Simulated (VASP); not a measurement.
# GdTl3 (Pm-3m) in VASP: further runs

The runs below take GdTl3 through single point, with PBEsol.

All numbers are computed with VASP 6.6.1; they aren't measurements. Logs are shortened: lines on timing, memory, paths and dates and some standing lists are left out, and cuts for length are marked.

### Step 1. The cell of the first run

It takes space group Pm-3m (No. 221, cubic). Conventional cell: a = 4.690 Å, b = 4.690 Å, c = 4.690 Å, α = 90.00°, β = 90.00°, γ = 90.00°. Within 4.4 Å of Gd (site symmetry m-3m) lie 12 Tl at 3.32 Å. Tl (site symmetry 4/mmm) has 4 Gd at 3.32 Å and 8 Tl at 3.32 Å within 4.4 Å.

### Step 2. Single point, PBEsol, collinear spin, ferromagnetic start

The input, INCAR:

```
SYSTEM = GdTl3
  ALGO = Normal
  EDIFF = 1E-6
  ENCUT = 520
  GGA = PS
  ISIF = 2
  ISMEAR = -1
  ISPIN = 2
  LASPH = .TRUE.
  LCHARG = .TRUE.
  LELF = .TRUE.
  LMAXMIX = 6
  LORBIT = 11
  LREAL = .FALSE.
  LVHAR = .TRUE.
  LWAVE = .FALSE.
  MAGMOM = 8.84 0 0 0
  NBANDS = 40
  NELM = 150
  NUPDOWN = 8.84
  PREC = Accurate
  SIGMA = 0.05
```

The input, KPOINTS:

```
k-points
0
G
  6 6 6
  0 0 0
```

The input, POSCAR:

```
GdTl3
1.0
    4.6900000000      0.0000000000      0.0000000000
    0.0000000000      4.6900000000      0.0000000000
    0.0000000000      0.0000000000      4.6900000000
Gd Tl
1 3
Direct
    0.0000000000      0.0000000000      0.0000000000
    0.0000000000      0.5000000000      0.5000000000
    0.5000000000      0.0000000000      0.5000000000
    0.5000000000      0.5000000000      0.0000000000
```

Potentials or basis: VASP PAW PBE potentials, release 64 (Gd, Tl_d).

Command:

```sh
cat potpaw_PBE.64/Gd/POTCAR potpaw_PBE.64/Tl_d/POTCAR > POTCAR
mpirun -np 1 vasp_std > vasp.out
```

OUTCAR:

```text
SYSTEM = GdTl3
   EDIFF = 1E-6
   ENCUT = 520
   GGA = PS
   ISIF = 2
   ISMEAR = -1
   ISPIN = 2
   LASPH = .TRUE.
   LORBIT = 11
   LREAL = .FALSE.
   NELM = 150
   NUPDOWN = 8.84
   PREC = Accurate

 ion  position               nearest neighbor table
   1  0.000  0.000  0.000-   2 3.32   3 3.32   4 3.32   2 3.32   3 3.32   2 3.32   4 3.32   2 3.32
                             3 3.32   4 3.32   3 3.32   4 3.32
   2  0.000  0.500  0.500-   1 3.32   3 3.32   4 3.32   1 3.32   4 3.32   1 3.32   3 3.32   1 3.32
                             3 3.32   4 3.32   4 3.32   3 3.32
   3  0.500  0.000  0.500-   1 3.32   2 3.32   4 3.32   1 3.32   4 3.32   2 3.32   4 3.32   4 3.32
                             1 3.32   2 3.32   1 3.32   2 3.32
   4  0.500  0.500  0.000-   1 3.32   2 3.32   3 3.32   2 3.32   3 3.32   1 3.32   3 3.32   3 3.32
                             1 3.32   2 3.32   2 3.32   1 3.32

  LATTYP: Found a simple cubic cell.
 ALAT       =     4.6900000000

  Lattice vectors:

 A1 = (   4.6900000000,   0.0000000000,   0.0000000000)
 A2 = (   0.0000000000,   4.6900000000,   0.0000000000)
 A3 = (   0.0000000000,   0.0000000000,   4.6900000000)

Analysis of symmetry for initial positions (statically):
=====================================================================
 Subroutine PRICEL returns:
 Original cell was already a primitive cell.

 Routine SETGRP: Setting up the symmetry group for a
 simple cubic supercell.

 Subroutine GETGRP returns: Found 48 space group operations
 (whereof 48 operations were pure point group operations)
 out of a pool of 48 trial point group operations.

The static configuration has the point symmetry O_h .

Analysis of symmetry for dynamics (positions and initial velocities):
=====================================================================
 Subroutine PRICEL returns:
 Original cell was already a primitive cell.

 Routine SETGRP: Setting up the symmetry group for a
 simple cubic supercell.

 Subroutine GETGRP returns: Found 48 space group operations
 (whereof 48 operations were pure point group operations)
 out of a pool of 48 trial point group operations.

The dynamic configuration has the point symmetry O_h .

Analysis of structural, dynamic, and magnetic symmetry:
=====================================================================
 Subroutine PRICEL returns:
 Original cell was already a primitive cell.

 Routine SETGRP: Setting up the symmetry group for a
 simple cubic supercell.

 Subroutine GETGRP returns: Found 48 space group operations
 (whereof 48 operations were pure point group operations)
 out of a pool of 48 trial point group operations.

The overall configuration has the point symmetry O_h .

 Subroutine INISYM returns: Found 48 space group operations
 (whereof 48 operations are pure point group operations),
 and found     1 'primitive' translations

----------------------------------------------------------------------------------------

                                     Primitive cell

  volume of cell :     103.1617

  direct lattice vectors                    reciprocal lattice vectors
     4.690000000  0.000000000  0.000000000     0.213219616  0.000000000  0.000000000
     0.000000000  4.690000000  0.000000000     0.000000000  0.213219616  0.000000000
     0.000000000  0.000000000  4.690000000     0.000000000  0.000000000  0.213219616

  length of vectors
     4.690000000  4.690000000  4.690000000     0.213219616  0.213219616  0.213219616

  position of ions in fractional coordinates (direct lattice)
     0.000000000  0.000000000  0.000000000
     0.000000000  0.500000000  0.500000000
     0.500000000  0.000000000  0.500000000
     0.500000000  0.500000000  0.000000000

  ion indices of the primitive-cell ions
   primitive index   ion index
                 1           1
                 2           2
                 3           3
                 4           4

----------------------------------------------------------------------------------------

 KPOINTS: k-points

Automatic generation of k-mesh.
 Grid dimensions read from file:
 generate k-points for:    6    6    6

 Generating k-lattice:

  Cartesian coordinates                     Fractional coordinates (reciprocal lattice)
     0.035536603  0.000000000  0.000000000     0.166666667  0.000000000  0.000000000
     0.000000000  0.035536603  0.000000000     0.000000000  0.166666667  0.000000000
     0.000000000  0.000000000  0.035536603     0.000000000  0.000000000  0.166666667

  Length of vectors
     0.035536603  0.035536603  0.035536603

  Shift w.r.t. Gamma in fractional coordinates (k-lattice)
     0.000000000  0.000000000  0.000000000

 Subroutine IBZKPT returns following result:
 ===========================================

 Found     20 irreducible k-points:

 Following reciprocal coordinates:
            Coordinates               Weight
  0.000000  0.000000  0.000000      1.000000
  0.166667  0.000000  0.000000      6.000000
  0.333333  0.000000  0.000000      6.000000
  0.500000  0.000000  0.000000      3.000000
  0.166667  0.166667  0.000000     12.000000
  0.333333  0.166667  0.000000     24.000000
[... 12 lines left out ...]
  0.500000  0.500000  0.333333      6.000000
  0.500000  0.500000  0.500000      1.000000
   k-points           NKPTS =     20   k-points in BZ     NKDIM =     20   number of bands    NBANDS=     40
   number of dos      NEDOS =    301   number of ions     NIONS =      4
   total plane-waves  NPLWV =  46656
   dimension x,y,z NGX =    36 NGY =   36 NGZ =   36
   dimension x,y,z NGXF=    72 NGYF=   72 NGZF=   72
   ions per type =               1   3
   NGX,Y,Z   is equivalent  to a cutoff of  12.76, 12.76, 12.76 a.u.
   NGXF,Y,Z  is equivalent  to a cutoff of  25.52, 25.52, 25.52 a.u.
 SYSTEM =  GdTl3
   PREC   = accura    normal or accurate (medium, high low for compatibility)
   ISTART =      0    job   : 0-new  1-cont  2-samecut
   ICHARG =      2    charge: 1-file 2-atom 10-const
   ISPIN  =      2    spin polarized calculation?
   LNONCOLLINEAR =      F non collinear calculations
   LSORBIT =      F    spin-orbit coupling
   LASPH  =      T    aspherical Exc in radial PAW
   ENCUT  =  520.0 eV  38.22 Ry    6.18 a.u.   8.72  8.72  8.72*2*pi/ulx,y,z
   NELM   =    150;   NELMIN=  2; NELMDL= -5     # of ELM steps
   EDIFF  = 0.1E-05   stopping-criterion for ELM
   LREAL  =      F    real-space projection
   EDIFFG = 0.1E-04   stopping-criterion for IOM
   NSW    =      0    number of steps for IOM
   IBRION =     -1    ionic relax: 0-MD 1-quasi-New 2-CG
   NFREE  =      0    steps in history (QN), initial steepest desc. (CG)
   ISIF   =      2    stress and relaxation
   ISYM   =      2    0-nonsym 1-usesym 2-fastsym
   POTIM  = 0.5000    time-step for ionic-motion
   TEBEG  =    0.0;   TEEND  =   0.0 temperature during run
   PSTRESS=    0.0 pullay stress
   NELECT =      57.0000    total number of electrons
   NUPDOWN=       8.8400    fix difference up-down
   EMIN   =  10.00;   EMAX   =-10.00  energy-range for DOS
   EFERMI =   0.00;   METHOD = LEGACY
   ISMEAR =    -1;   SIGMA  =   0.05  broadening in eV -4-tet -1-fermi 0-gaus
   EFERMI_NEDOS =   21; number of points for ismear=-14 and -15
   IALGO  =     38    algorithm
   IMIX   =      4    mixing-type and parameters
     AMIX     =   0.40;   BMIX     =  1.00
     AMIX_MAG =   1.60;   BMIX_MAG =  1.00
  volume/ion in A,a.u.               =      25.79       174.04
  Fermi-wavevector in a.u.,A,eV,Ry     =   1.343364  2.538589 24.553428  1.804626
  Thomas-Fermi vector in A             =   2.471444
   LORBIT       =     11    0 simple, 1 ext, 2 COOP (PROOUT), +10 PAW based schemes
   GGA     = PS    functional components
   LHFCALC =     F    Hartree Fock is set to
   AEXX    =    0.0000 exact exchange contribution
   IVDW    =     0    specifies the selected vdW correction
   LEPSILON=     F    determine dielectric tensor
   LRPA    =     F    only Hartree local field effects (RPA)
 spin polarized calculation
  energy-cutoff  :      520.00
  volume of cell :      103.16
 maximum number of plane-waves:      2801
 NGX is ok and might be reduce to    36
   NGX = 17   NGY = 17   NGZ = 17

 number of electron      56.9999997 magnetization       8.8400020

 Free energy of the ion-electron system (eV)
  ---------------------------------------------------
  ext. energy  EPLUGINS =         0.00000000
  ---------------------------------------------------
  free energy    TOTEN  =       -20.59552725 eV

  energy without entropy =      -20.56737545  energy(sigma->0) =      -20.58145135

 E-fermi :   6.1824     XC(G=0): -10.9958

 val. band max:        7.4333072621   @ k =   0.5000   0.3333   0.0000
 cond. band min:       6.1872124972   @ k =   0.5000   0.3333   0.1667
 fundamental gap:     -1.2460947650
 Fermi energy:         7.4453390423

 spin component 1

 k-point     1 :       0.0000    0.0000    0.0000
  band No.  band energies     occupation
      1     -38.8246      1.00000
      2     -16.2327      1.00000
      3     -16.2327      1.00000
      4     -16.2327      1.00000
      5      -5.2590      1.00000
      6      -5.2420      1.00000
[... 32 lines left out ...]
     39      10.6355      0.00000
     40      10.6355      0.00000

 k-point     2 :       0.1667    0.0000    0.0000
  band No.  band energies     occupation
      1     -38.8245      1.00000
      2     -16.2435      1.00000
      3     -16.2334      1.00000
      4     -16.2334      1.00000
      5      -5.2244      1.00000
      6      -5.2060      1.00000
[... 763 lines left out ...]
     39      10.3060      0.00000
     40      14.0170      0.00000

 k-point    20 :       0.5000    0.5000    0.5000
  band No.  band energies     occupation
      1     -38.8231      1.00000
      2     -16.2567      1.00000
      3     -16.2567      1.00000
      4     -16.2567      1.00000
      5      -5.1380      1.00000
      6      -5.1033      1.00000
[... 32 lines left out ...]
     39      10.3541      0.00000
     40      15.2694      0.00000
 Fermi energy:         6.1824219544

 spin component 2

 k-point     1 :       0.0000    0.0000    0.0000
  band No.  band energies     occupation
      1     -35.5307      1.00000
      2     -13.7733      1.00000
      3     -13.7733      1.00000
      4     -13.7733      1.00000
      5      -5.1840      1.00000
      6      -5.1642      1.00000
[... 32 lines left out ...]
     39      11.1710      0.00000
     40      11.1710      0.00000

 k-point     2 :       0.1667    0.0000    0.0000
  band No.  band energies     occupation
      1     -35.5305      1.00000
      2     -13.7895      1.00000
      3     -13.7747      1.00000
      4     -13.7747      1.00000
      5      -5.1482      1.00000
      6      -5.1318      1.00000
[... 763 lines left out ...]
     39      11.6213      0.00000
     40      14.2681      0.00000

 k-point    20 :       0.5000    0.5000    0.5000
  band No.  band energies     occupation
      1     -35.5286      1.00000
      2     -13.8067      1.00000
      3     -13.8067      1.00000
      4     -13.8067      1.00000
      5      -5.0273      1.00000
      6      -5.0273      1.00000
[... 32 lines left out ...]
     39      11.6864      0.00000
     40      15.7704      0.00000

------------------------ aborting loop because EDIFF is reached ----------------------------------------

  FORCE on cell =-STRESS in cart. coord.  units (eV):
  Direction    XX          YY          ZZ          XY          YZ          ZX
  --------------------------------------------------------------------------------------
  -------------------------------------------------------------------------------------
  Total        1.3330727      1.3330727      1.3330727      0.0000000     -0.0000000      0.0000000
  in kB       20.7036010     20.7036010     20.7036010      0.0000000     -0.0000000      0.0000000
  external PRESSURE =      20.7036010 kB  Pullay stress =       0.0000000 kB

 VOLUME and BASIS-vectors are now :
 -----------------------------------------------------------------------------
  energy-cutoff  :      520.00
  volume of cell :      103.16
      direct lattice vectors                 reciprocal lattice vectors
     4.690000000  0.000000000  0.000000000     0.213219616  0.000000000  0.000000000
     0.000000000  4.690000000  0.000000000     0.000000000  0.213219616  0.000000000
     0.000000000  0.000000000  4.690000000     0.000000000  0.000000000  0.213219616

 POSITION                                       TOTAL-FORCE (eV/Angst)
 -----------------------------------------------------------------------------------
      0.00000      0.00000      0.00000         0.000000      0.000000      0.000000
      0.00000      2.34500      2.34500         0.000000      0.000000      0.000000
      2.34500      0.00000      2.34500         0.000000      0.000000      0.000000
      2.34500      2.34500      0.00000         0.000000      0.000000      0.000000
 -----------------------------------------------------------------------------------
    total drift:                                0.000000      0.000000      0.000000

  FREE ENERGIE OF THE ION-ELECTRON SYSTEM (eV)
  ---------------------------------------------------
  free  energy   TOTEN  =       -20.5955272501 eV

  energy  without entropy=      -20.5673754526  energy(sigma->0) =      -20.58145135

 total charge

# of ion       s       p       d       f       tot
--------------------------------------------------
    1        2.027   5.566   0.603   6.980  15.176
    2        1.115   0.564   9.625   0.000  11.304
    3        1.115   0.564   9.625   0.000  11.304
    4        1.115   0.564   9.625   0.000  11.304
--------------------------------------------------
tot          5.371   7.260  29.477   6.980  49.088

 magnetization (x)

# of ion       s       p       d       f       tot
--------------------------------------------------
    1        0.006  -0.064   0.339   6.832   7.114
    2        0.021   0.119   0.015   0.000   0.156
    3        0.021   0.119   0.015   0.000   0.156
    4        0.021   0.119   0.015   0.000   0.156
--------------------------------------------------
tot          0.070   0.294   0.385   6.832   7.582
```

Wall time 2.6 min (1 thread of AMD EPYC 9R45 (Zen 5), shared host); peak memory 0.3 GiB.

What came out:

| Quantity | Value |
| --- | --- |
| Free energy | -20.5955 eV |
| Pressure | 2.1 GPa |
| Net moment | 8.84 μB per cell |
| Site moments | Gd +7.11; Tl +0.16 μB |
| Valence electrons inside the program's atomic spheres | Gd 15.18; Tl 11.30 |

Caveat: the PAW data sets were made with another functional, which shifts forces and pressure a little; spin-orbit coupling is left out, which moves the levels of the heavy elements; the total moment is fixed, so each spin has its own Fermi level and the state may be an excited one; semilocal functionals describe open f shells poorly, which spoils levels, moments and volumes.

(Part 1 of 2 ends here.)
